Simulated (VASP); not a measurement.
# Be5ZnF12 (I-4) in VASP: single point with PBE

Aim: the single point of Be5ZnF12 with PBE.

All numbers are computed with VASP 6.6.1; they aren't measurements. Logs are shortened: lines on timing, memory, paths and dates and some standing lists are left out, and cuts for length are marked.

**1. The crystal as given**

It takes space group I-4 (No. 82, tetragonal). Conventional cell: a = 8.530 Å, b = 8.530 Å, c = 8.530 Å, α = 90.00°, β = 90.00°, γ = 90.00°. Be (site symmetry -4) is surrounded by 4 F at 1.56 Å. Around Be (site symmetry 1) lie 4 F at 1.55 to 1.57 Å. Around Zn (site symmetry -4) lie 4 F at 1.92 Å. F (site symmetry 1) has 1 Be at 1.55 Å as nearest neighbours. F (site symmetry 1) is surrounded by 2 Be at 1.56 Å. F (site symmetry 1) has 2 Be at 1.56 to 1.57 Å as nearest neighbours.

The cell comes from a database or a generator and needn't be the stable form of this composition.

**2. Single point, PBE**

The input, INCAR:

```
SYSTEM = Be5ZnF12
  PREC = Accurate
  ENCUT = 520
  EDIFF = 1E-6
  ISMEAR = -1
  SIGMA = 0.02
  LREAL = Auto
  LASPH = .TRUE.
  NELM = 100
  ALGO = Normal
  ISIF = 2
  LWAVE = .FALSE.
  LCHARG = .FALSE.
  GGA = PE
  NBANDS = 68
```

The input, KPOINTS:

```
Automatic mesh
0
G
  4 4 4
  0 0 0
```

The input, POSCAR:

```
Be5ZnF12
1.0
   -4.2648745000      4.2648745000      4.2648745000
    4.2648745000     -4.2648745000      4.2648745000
    4.2648745000      4.2648745000     -4.2648745000
Be Zn F
5 1 12
Direct
    0.5000000000      0.2500000000      0.7500000000
    0.7948717205      0.5293393566      0.2513570715
    0.2051282795      0.4564853511      0.7344676361
    0.2779822850      0.7486429285      0.5435146489
    0.7220177150      0.2655323639      0.4706606434
    0.5000000000      0.7500000000      0.2500000000
    0.7599980358      0.7305354807      0.2781931604
    0.2400019642      0.5181951246     -0.0294625551
    0.3585636149      0.3621505619      0.6992362457
    0.6414363851      0.3406726308      0.0035869470
    0.2736201668      0.6729115452      0.7163120744
   -0.0434005292      0.2836879256      0.5573080924
    0.7263798332      0.4426919076      0.3992913784
    0.0434005292      0.6007086216      0.3270884548
    0.3370856838     -0.0035869470      0.6378494381
    0.6629143162      0.3007637543      0.6593273692
    0.5476576797      0.0294625551      0.2694645193
    0.4523423203      0.7218068396      0.4818048754
```

Potentials or basis: VASP PAW PBE potentials, release 64 (Be, Zn, F).

On the command line:

```bash
$ cat potpaw_PBE.64/Be/POTCAR potpaw_PBE.64/Zn/POTCAR potpaw_PBE.64/F/POTCAR > POTCAR
$ mpirun -np 1 vasp_std > vasp.out
```

OUTCAR:

```text
SYSTEM = Be5ZnF12
   PREC = Accurate
   ENCUT = 520
   EDIFF = 1E-6
   ISMEAR = -1
   LREAL = Auto
   LASPH = .TRUE.
   NELM = 100
   ISIF = 2
   GGA = PE

 ion  position               nearest neighbor table
   1  0.500  0.250  0.750-  15 1.56  10 1.56   9 1.56  16 1.56
   2  0.795  0.529  0.251-   7 1.55  14 1.56  10 1.56  13 1.57
   3  0.205  0.456  0.734-   8 1.55  12 1.56   9 1.56  11 1.57
   4  0.278  0.749  0.544-  18 1.55  11 1.56  15 1.56  14 1.57
   5  0.722  0.266  0.471-  17 1.55  13 1.56  16 1.56  12 1.57
   6  0.500  0.750  0.250-  17 1.92   8 1.92   7 1.92  18 1.92
   7  0.760  0.731  0.278-   2 1.55   6 1.92
   8  0.240  0.518  0.971-   3 1.55   6 1.92
   9  0.359  0.362  0.699-   3 1.56   1 1.56
  10  0.641  0.341  0.004-   2 1.56   1 1.56
  11  0.274  0.673  0.716-   4 1.56   3 1.57
  12  0.957  0.284  0.557-   3 1.56   5 1.57
  13  0.726  0.443  0.399-   5 1.56   2 1.57
  14  0.043  0.601  0.327-   2 1.56   4 1.57
  15  0.337  0.996  0.638-   4 1.56   1 1.56
  16  0.663  0.301  0.659-   5 1.56   1 1.56
  17  0.548  0.029  0.269-   5 1.55   6 1.92
  18  0.452  0.722  0.482-   4 1.55   6 1.92

  LATTYP: Found a body centered cubic cell.
 ALAT       =     8.5297490000

  Lattice vectors:

 A1 = (  -4.2648745000,   4.2648745000,   4.2648745000)
 A2 = (   4.2648745000,  -4.2648745000,   4.2648745000)
 A3 = (   4.2648745000,   4.2648745000,  -4.2648745000)

Analysis of symmetry for initial positions (statically):
=====================================================================
 Subroutine PRICEL returns:
 Original cell was already a primitive cell.

 Routine SETGRP: Setting up the symmetry group for a
 body centered cubic supercell.

 Subroutine GETGRP returns: Found  4 space group operations
 (whereof  4 operations were pure point group operations)
 out of a pool of 48 trial point group operations.

The static configuration has the point symmetry S_4 .

Analysis of symmetry for dynamics (positions and initial velocities):
=====================================================================
 Subroutine PRICEL returns:
 Original cell was already a primitive cell.

 Routine SETGRP: Setting up the symmetry group for a
 body centered cubic supercell.

 Subroutine GETGRP returns: Found  4 space group operations
 (whereof  4 operations were pure point group operations)
 out of a pool of 48 trial point group operations.

The dynamic configuration has the point symmetry S_4 .
[... 119 lines left out ...]
   NELM   =    100;   NELMIN=  2; NELMDL= -5     # of ELM steps
   EDIFF  = 0.1E-05   stopping-criterion for ELM
   LREAL  =      T    real-space projection
   EDIFFG = 0.1E-04   stopping-criterion for IOM
   NSW    =      0    number of steps for IOM
   IBRION =     -1    ionic relax: 0-MD 1-quasi-New 2-CG
   NFREE  =      0    steps in history (QN), initial steepest desc. (CG)
   ISIF   =      2    stress and relaxation
   ISYM   =      2    0-nonsym 1-usesym 2-fastsym
   POTIM  = 0.5000    time-step for ionic-motion
   TEBEG  =    0.0;   TEEND  =   0.0 temperature during run
   PSTRESS=    0.0 pullay stress
   NELECT =     106.0000    total number of electrons
   NUPDOWN=      -1.0000    fix difference up-down
   EMIN   =  10.00;   EMAX   =-10.00  energy-range for DOS
   EFERMI =   0.00;   METHOD = LEGACY
   ISMEAR =    -1;   SIGMA  =   0.02  broadening in eV -4-tet -1-fermi 0-gaus
   EFERMI_NEDOS =   21; number of points for ismear=-14 and -15
   IALGO  =     38    algorithm
   IMIX   =      4    mixing-type and parameters
     AMIX     =   0.40;   BMIX     =  1.00
     AMIX_MAG =   1.60;   BMIX_MAG =  1.00
  volume/ion in A,a.u.               =      17.24       116.33
  Fermi-wavevector in a.u.,A,eV,Ry     =   1.144416  2.162632 17.819382  1.309688
  Thomas-Fermi vector in A             =   2.281108
   LORBIT       =      0    0 simple, 1 ext, 2 COOP (PROOUT), +10 PAW based schemes
   GGA     = PE    functional components
[... 5 lines left out ...]
 non-spin polarized calculation
  energy-cutoff  :      520.00
  volume of cell :      310.30
 maximum number of plane-waves:      8440
 NGX is ok and might be reduce to    56
   NGX = 27   NGY = 27   NGZ = 27

 number of electron     105.9999974 magnetization

 Free energy of the ion-electron system (eV)
  ---------------------------------------------------
  ext. energy  EPLUGINS =         0.00000000
  ---------------------------------------------------
  free energy    TOTEN  =       -97.04520360 eV

  energy without entropy =      -97.04520360  energy(sigma->0) =      -97.04520360

 E-fermi :  -4.5366     XC(G=0):  -6.6258

 val. band max:       -5.1224083530   @ k =   0.0000   0.0000   0.0000
 cond. band min:       1.5178887345   @ k =   0.0000   0.0000   0.0000
 fundamental gap:      6.6402970875
 Fermi energy:        -4.5365904097

 k-point     1 :       0.0000    0.0000    0.0000
  band No.  band energies     occupation
      1     -26.2287      2.00000
      2     -25.8591      2.00000
      3     -25.8591      2.00000
      4     -25.7911      2.00000
      5     -25.6226      2.00000
      6     -25.5032      2.00000
[... 941 lines left out ...]
     64       8.3286      0.00000
     65       8.5286      0.00000
 [bands above 65 left out]

------------------------ aborting loop because EDIFF is reached ----------------------------------------

  FORCE on cell =-STRESS in cart. coord.  units (eV):
  Direction    XX          YY          ZZ          XY          YZ          ZX
  --------------------------------------------------------------------------------------
  -------------------------------------------------------------------------------------
  Total        2.1007733      0.3328755      0.3328755      0.0000000     -0.0000007      0.0000000
  in kB       10.8470341      1.7187536      1.7187536      0.0000000     -0.0000035      0.0000000
  external PRESSURE =       4.7615138 kB  Pullay stress =       0.0000000 kB

 VOLUME and BASIS-vectors are now :
 -----------------------------------------------------------------------------
  energy-cutoff  :      520.00
  volume of cell :      310.30
      direct lattice vectors                 reciprocal lattice vectors
    -4.264874500  4.264874500  4.264874500     0.000000000  0.117236744  0.117236744
     4.264874500 -4.264874500  4.264874500     0.117236744  0.000000000  0.117236744
     4.264874500  4.264874500 -4.264874500     0.117236744  0.117236744  0.000000000

 POSITION                                       TOTAL-FORCE (eV/Angst)
 -----------------------------------------------------------------------------------
      2.13244      4.26487      0.00000        -0.000000     -0.000000      0.000000
     -0.06046      2.20447      4.57559        -0.022684      0.004123      0.000241
      4.20442      2.06041     -0.31071        -0.022684     -0.004123     -0.000241
      4.32533      0.31071      2.06041         0.022684      0.000241     -0.004123
      0.06046      3.95416      2.20447         0.022684     -0.000241      0.004123
      2.13244      0.00000      4.26487         0.000000      0.000000      0.000000
[... 10 lines left out ...]
     -1.06080      3.35927      1.31211         0.019569     -0.050078      0.029326
      3.20407      0.90560      2.95276         0.019569      0.050078     -0.029326
 -----------------------------------------------------------------------------------
    total drift:                                0.000009      0.000009      0.000009

  FREE ENERGIE OF THE ION-ELECTRON SYSTEM (eV)
  ---------------------------------------------------
  free  energy   TOTEN  =       -97.0452036047 eV

  energy  without entropy=      -97.0452036047  energy(sigma->0) =      -97.04520360
```

OSZICAR:

```text
N       E                     dE             d eps       ncg     rms          rms(c)
DAV:   1     0.103808637506E+04    0.10381E+04   -0.54186E+04  1912   0.148E+03
DAV:   2     0.150287168431E+02   -0.10231E+04   -0.97948E+03  2168   0.392E+02
DAV:   3    -0.101887072762E+03   -0.11692E+03   -0.11622E+03  2148   0.152E+02
DAV:   4    -0.104560655100E+03   -0.26736E+01   -0.26671E+01  2256   0.260E+01
DAV:   5    -0.104597436214E+03   -0.36781E-01   -0.36746E-01  2304   0.315E+00    0.178E+01
DAV:   6    -0.971674764201E+02    0.74300E+01   -0.26178E+01  2720   0.328E+01    0.756E+00
DAV:   7    -0.970968284932E+02    0.70648E-01   -0.24235E+00  2800   0.936E+00    0.510E+00
DAV:   8    -0.970592639907E+02    0.37565E-01   -0.81833E-01  2360   0.679E+00    0.117E+00
DAV:   9    -0.970424864728E+02    0.16778E-01   -0.11411E-01  2832   0.585E+00    0.620E-01
DAV:  10    -0.970430813973E+02   -0.59492E-03   -0.71442E-02  2736   0.278E+00    0.254E-01
DAV:  11    -0.970448927364E+02   -0.18113E-02   -0.11038E-02  2264   0.563E-01    0.262E-01
DAV:  12    -0.970448086365E+02    0.84100E-04   -0.93834E-03  2508   0.828E-01    0.826E-02
DAV:  13    -0.970453331822E+02   -0.52455E-03   -0.25390E-03  2468   0.998E-01    0.125E-01
DAV:  14    -0.970451731246E+02    0.16006E-03   -0.10429E-03  2576   0.466E-01    0.399E-02
DAV:  15    -0.970452072985E+02   -0.34174E-04   -0.44597E-04  2520   0.181E-01    0.228E-02
DAV:  16    -0.970452020277E+02    0.52708E-05   -0.54125E-05  2240   0.483E-02    0.717E-03
DAV:  17    -0.970452032460E+02   -0.12183E-05   -0.10140E-05  2632   0.288E-02    0.163E-03
DAV:  18    -0.970452036047E+02   -0.35868E-06   -0.74879E-07  1480   0.602E-03
   1 F= -.97045204E+02 E0= -.97045204E+02  d E =-.126706E-12
```

It took 6.9 min on 1 thread of Intel Xeon Platinum 8488C (Sapphire Rapids), shared host; peak memory 0.52 GiB.

Results:

```
Free energy            : -97.0452 eV
Pressure               : 0.5 GPa
Largest force          : 0.061 eV/Å
Band gap on the k mesh : 6.64 eV, direct
```

Forces in eV/Å, atoms in the order of the input:
```
Be   0.000  0.000  0.000
Be  -0.023  0.004  0.000
Be  -0.023 -0.004  0.000
Be   0.023  0.000 -0.004
Be   0.023  0.000  0.004
Zn   0.000  0.000  0.000
F   -0.020  0.029  0.050
F   -0.020 -0.029 -0.050
F    0.007  0.001 -0.001
F    0.007 -0.001  0.001
F    0.002 -0.001 -0.003
F   -0.002 -0.003  0.001
F    0.002  0.001  0.003
F   -0.002  0.003 -0.001
F   -0.007  0.001  0.001
F   -0.007 -0.001 -0.001
F    0.020 -0.050  0.029
F    0.020  0.050 -0.029
```
